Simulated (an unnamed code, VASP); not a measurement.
# MgSi: VASP beside the unnamed code, part 3 of 3

One calculation is typed for both programs; each brings its own data sets. How far apart do they land? The cell is taken from a series of runs on this material, whose earlier steps may have relaxed, scaled, displaced or heated it; both programs get it as it stands.

VASP 6.6.1 and the unnamed code.

So far: The starting structure; the unnamed code: zone-centre phonons, PBEsol; VASP: zone-centre phonons, PBEsol.

**3. VASP: zone-centre phonons, PBEsol (continued)**

Level of this step: PBEsol; plane waves and PAW (Mg, Si) (VASP).

Numbers of over 12 decimals in the logs are rounded to 6 here.

OUTCAR, selected parts (step 3):

```text
ion  position               nearest neighbor table
   1  0.000  0.500  0.500-   3 2.82   3 2.82   4 2.82   4 2.82   2 2.91   2 2.91   2 2.95   2 2.95
                             3 2.95   4 2.95   3 2.95   4 2.95
   2  0.500  0.000  0.000-   4 2.82   4 2.82   3 2.82   3 2.82   1 2.91   1 2.91   1 2.95   1 2.95
                             4 2.95   3 2.95   3 2.95   4 2.95
   3  0.728  0.272  0.272-   4 2.65   2 2.82   1 2.82   2 2.82   1 2.82   2 2.95   1 2.95   1 2.95
                             2 2.95   4 2.96   4 2.96
   4  0.272  0.728  0.728-   3 2.65   1 2.82   1 2.82   2 2.82   2 2.82   1 2.95   1 2.95   2 2.95
                             2 2.95   3 2.96   3 2.96

  LATTYP: Found a face centered orthorhombic cell.
 ALAT       =     5.8140043438
 B/A-ratio  =     1.0140070104
 C/A-ratio  =     1.3800054068

 Subroutine GETGRP returns: Found  8 space group operations
 (whereof  8 operations were pure point group operations)

The static configuration has the point symmetry D_2h.

 Found    171 irreducible k-points:

   k-points           NKPTS =    171   k-points in BZ     NKDIM =    171   number of bands    NBANDS=     12

   dimension x,y,z NGX =    40 NGY =   40 NGZ =   36
   dimension x,y,z NGXF=    80 NGYF=   80 NGZF=   72

   ENCUT  =  600.0 eV  44.10 Ry    6.64 a.u.   9.94  9.89  8.27*2*pi/ulx,y,z

   NELECT =      12.0000    total number of electrons

 k-points in reciprocal lattice and weights: Automatic mesh
   0.00000000  0.00000000  0.00000000       0.001
   0.10000000  0.00000000  0.00000000       0.008
   0.20000000  0.00000000  0.00000000       0.008
   0.30000000  0.00000000  0.00000000       0.008
   0.40000000  0.00000000  0.00000000       0.008
   0.50000000  0.00000000  0.00000000       0.004
   0.10000000  0.10000000  0.00000000       0.002
   0.20000000  0.10000000 -0.00000000       0.008
   0.30000000  0.10000000  0.00000000       0.008
[...]
-0.10000000  0.40000000  0.50000000       0.002
   0.00000000  0.50000000  0.50000000       0.001

 average (electrostatic) potential at core
       1 -35.4464       2 -35.4464       3 -83.2009       4 -83.2009

  Total       -0.0324207     -0.0452006     -0.0534189      0.0000000      0.0000000      0.0000000
  in kB       -0.7555193     -1.0533356     -1.2448525      0.0000000      0.0000000      0.0000000
  external PRESSURE =      -1.0179024 kB  Pullay stress =       0.0000000 kB

  energy-cutoff  :      600.00
  volume of cell :       68.75
      direct lattice vectors                 reciprocal lattice vectors
     0.000000000  2.947720582  4.011678715    -0.171998496  0.169622590  0.124636103
     2.907002172  0.000000000  4.011678715     0.171998496 -0.169622590  0.124636103
     2.907002172  2.947720582  0.000000000     0.171998496  0.169622590 -0.124636103

 POSITION                                       TOTAL-FORCE (eV/Angst)
 -----------------------------------------------------------------------------------
      2.90700      1.47386      2.00584        -0.000000      0.000000      0.000000
      0.00000      1.47386      2.00584         0.000000      0.000000      0.000000
      1.58133      2.94772      4.01168        -0.003063     -0.000000      0.000000
      4.23267      2.94772      4.01168         0.003063     -0.000000      0.000000
 -----------------------------------------------------------------------------------
    total drift:                               -0.000000     -0.000000     -0.000000

 Eigenvectors and eigenvalues of the dynamical matrix
 ----------------------------------------------------

   1 f  =    9.758450 THz    61.314147 2PiTHz  325.506842 cm-1    40.357687 meV
             X         Y         Z           dx          dy          dz
      2.907002  1.473860  2.005839    -0.000000    0.448678    0.400132
      0.000000  1.473860  2.005839    -0.000000   -0.448678    0.400132
      1.581332  2.947721  4.011679    -0.000000    0.000000   -0.372267
      4.232673  2.947721  4.011679     0.000000    0.000000   -0.372267

   2 f  =    9.076016 THz    57.026293 2PiTHz  302.743321 cm-1    37.535371 meV
             X         Y         Z           dx          dy          dz
      2.907002  1.473860  2.005839     0.707107    0.000000    0.000000
      0.000000  1.473860  2.005839    -0.707107    0.000000   -0.000000
      1.581332  2.947721  4.011679    -0.000000    0.000000   -0.000000
      4.232673  2.947721  4.011679     0.000000    0.000000   -0.000000

   3 f  =    7.839668 THz    49.258085 2PiTHz  261.503167 cm-1    32.422246 meV
             X         Y         Z           dx          dy          dz
      2.907002  1.473860  2.005839    -0.000000   -0.000000    0.000000
      0.000000  1.473860  2.005839    -0.000000    0.000000    0.000000
      1.581332  2.947721  4.011679     0.000000    0.000000   -0.707107
      4.232673  2.947721  4.011679    -0.000000    0.000000    0.707107

   4 f  =    7.790525 THz    48.949314 2PiTHz  259.863953 cm-1    32.219009 meV
             X         Y         Z           dx          dy          dz
      2.907002  1.473860  2.005839    -0.000000    0.546524   -0.328508
      0.000000  1.473860  2.005839    -0.000000   -0.546524   -0.328508
      1.581332  2.947721  4.011679    -0.000000    0.000000    0.305605
      4.232673  2.947721  4.011679     0.000000   -0.000000    0.305605

   5 f  =    7.193369 THz    45.197271 2PiTHz  239.944967 cm-1    29.749371 meV
             X         Y         Z           dx          dy          dz
      2.907002  1.473860  2.005839    -0.000000   -0.378098   -0.482800
      0.000000  1.473860  2.005839     0.000000   -0.378098    0.482800
      1.581332  2.947721  4.011679    -0.000000    0.352061    0.000000
      4.232673  2.947721  4.011679     0.000000    0.352061   -0.000000

   6 f  =    5.784259 THz    36.343573 2PiTHz  192.942121 cm-1    23.921763 meV
             X         Y         Z           dx          dy          dz
      2.907002  1.473860  2.005839     0.517297    0.000000   -0.000000
      0.000000  1.473860  2.005839     0.517297   -0.000000    0.000000
      1.581332  2.947721  4.011679    -0.482082   -0.000000    0.000000
      4.232673  2.947721  4.011679    -0.482082   -0.000000    0.000000

   7 f  =    5.339054 THz    33.546266 2PiTHz  178.091674 cm-1    22.080543 meV
             X         Y         Z           dx          dy          dz
      2.907002  1.473860  2.005839     0.000000   -0.000000    0.000000
      0.000000  1.473860  2.005839     0.000000   -0.000000   -0.000000
      1.581332  2.947721  4.011679    -0.707107    0.000000   -0.000000
      4.232673  2.947721  4.011679     0.707107    0.000000   -0.000000

   8 f  =    4.180134 THz    26.264557 2PiTHz  139.434263 cm-1    17.287638 meV
             X         Y         Z           dx          dy          dz
      2.907002  1.473860  2.005839     0.000000   -0.353411    0.516628
      0.000000  1.473860  2.005839     0.000000   -0.353411   -0.516628
      1.581332  2.947721  4.011679     0.000000    0.328932    0.000000
      4.232673  2.947721  4.011679    -0.000000    0.328932   -0.000000

   9 f/i=    0.000362 THz     0.002272 2PiTHz    0.012061 cm-1     0.001495 meV
             X         Y         Z           dx          dy          dz
      2.907002  1.473860  2.005839    -0.000000    0.000015    0.481640
      0.000000  1.473860  2.005839    -0.000000   -0.000015    0.481640
      1.581332  2.947721  4.011679    -0.000000   -0.000000    0.517709
      4.232673  2.947721  4.011679    -0.000000   -0.000000    0.517709

  10 f/i=    0.002533 THz     0.015914 2PiTHz    0.084482 cm-1     0.010474 meV
             X         Y         Z           dx          dy          dz
      2.907002  1.473860  2.005839    -0.000000    0.481812    0.000076
      0.000000  1.473860  2.005839    -0.000000    0.481812   -0.000076
      1.581332  2.947721  4.011679    -0.000000    0.517549    0.000000
      4.232673  2.947721  4.011679    -0.000000    0.517549    0.000000

  11 f/i=    0.005117 THz     0.032152 2PiTHz    0.170689 cm-1     0.021163 meV
             X         Y         Z           dx          dy          dz
      2.907002  1.473860  2.005839     0.482082    0.000000    0.000000
      0.000000  1.473860  2.005839     0.482082    0.000000    0.000000
      1.581332  2.947721  4.011679     0.517297    0.000000    0.000000
      4.232673  2.947721  4.011679     0.517297    0.000000    0.000000

  12 f/i=    1.228215 THz     7.717101 2PiTHz   40.968835 cm-1     5.079486 meV
             X         Y         Z           dx          dy          dz
      2.907002  1.473860  2.005839     0.000000    0.000000    0.000000
      0.000000  1.473860  2.005839     0.000000    0.000000    0.000000
      1.581332  2.947721  4.011679     0.000000   -0.707107    0.000000
      4.232673  2.947721  4.011679     0.000000    0.707107    0.000000

 ELASTIC MODULI CONTR FROM IONIC RELAXATION (kBar)
 Direction    XX          YY          ZZ          XY          YZ          ZX
 --------------------------------------------------------------------------------
 XX         -11.5584    -25.2102    -46.3077     -0.0000      0.0000      0.0000
 YY         -25.2102    -54.9867   -101.0029     -0.0000      0.0000      0.0000
 ZZ         -46.3077   -101.0029   -185.5284     -0.0000      0.0000      0.0000
 XY          -0.0000     -0.0000     -0.0000      0.0000      0.0000      0.0000
 YZ           0.0000      0.0000      0.0000      0.0000      0.0000      0.0000
 ZX           0.0000      0.0000      0.0000      0.0000      0.0000    -21.1141
 --------------------------------------------------------------------------------
```

Energies printed during the response cycles are not total energies of the cell. The PAW data sets were made with PBE, which is usual practice but a small mismatch for other functionals.

**4. Comparison**

Known differences besides the potentials themselves: the data sets hold 28 valence electrons in the unnamed code (on norm-conserving files, of PseudoDojo where its log says so) and 12 in VASP; the cutoff is 1142.88 eV in the unnamed code and 600 eV in VASP. Total energies have different zeros and are not compared.

Compared:

```csv
quantity,unnamed code,VASP,difference
"optical mode 1 (imaginary, printed as negative) (cm⁻¹)",-66.6,-41.0,-25.6
optical mode 2 (cm⁻¹),139.1,139.4,-0.23 %
optical mode 3 (cm⁻¹),176.4,178.1,-0.93 %
optical mode 4 (cm⁻¹),192.1,192.9,-0.44 %
optical mode 5 (cm⁻¹),239.6,239.9,-0.14 %
optical mode 6 (cm⁻¹),259.6,259.9,-0.11 %
optical mode 7 (cm⁻¹),261.1,261.5,-0.15 %
optical mode 8 (cm⁻¹),302.2,302.7,-0.17 %
optical mode 9 (cm⁻¹),325.4,325.5,-0.05 %
```

Modes are paired by rising frequency, not by their patterns, so a pair may set unlike modes beside each other; they are those without the splitting of longitudinal modes.

**5. Further runs**

Further runs change the set-up of one program: the unnamed code's method, potentials or start, or VASP's data sets, cutoff or form of LDA. The table gives the unnamed code less VASP for each quantity, since a change that brings one quantity closer may part another.

```
                                                        run  optical mode 1 (imaginary, printed as negative) (cm⁻¹)  optical mode 2 (%)  optical mode 3 (%)  optical mode 4 (%)  optical mode 5 (%)  optical mode 6 (%)
                                                   as above                                                     -26               -0.23               -0.93               -0.44               -0.14               -0.11
VASP with the data sets Mg_sv and Si and a cutoff of 650 eV                                                     -23                -4.4               -0.84               -0.73                -1.4               -0.81
```

**6. Results**

- r.m.s. difference of the optical zone-centre modes, each program's sorted by frequency (zone-centre phonons, PBEsol): 8.6 cm⁻¹
- difference in optical mode 3 (zone-centre phonons, PBEsol): -0.9 %

The r.m.s. difference of the optical zone-centre modes, each program's sorted by frequency is 8.6 cm⁻¹ (zone-centre phonons, PBEsol). The data sets hold unlike numbers of valence electrons (28 in the unnamed code and 12 in VASP), so part of the differences may come from the potentials. Among the rows given in per cent, the largest difference of the zone-centre phonons, PBEsol pair is in optical mode 3, -0.9 %. Zone-centre phonons, PBEsol, VASP with the data sets Mg_sv and Si and a cutoff of 650 eV: the difference in optical mode 2 goes from -0.23 to -4.4 %; the difference in optical mode 4 goes from -0.44 to -0.73 %; the difference in optical mode 5 goes from -0.14 to -1.4 %; the difference in optical mode 6 goes from -0.11 to -0.81 %. How closely two codes agree says nothing of how well the functional describes the real material.

[Lines on the potential files, build, host, timing and source positions are cut from VASP's logs without a mark.]

[Logs are printed without paths, hosts, clocks, repeated set-up lines and the standing remarks that a program may print on its own settings, such as how far it seeks lower states.]

[Hosts, paths, dates, database ids (printed as entryN), source tags and the programs' standing remarks are cut or masked in the printed files.]

[VASP runs that did not converge can be left out without a line of their own.]
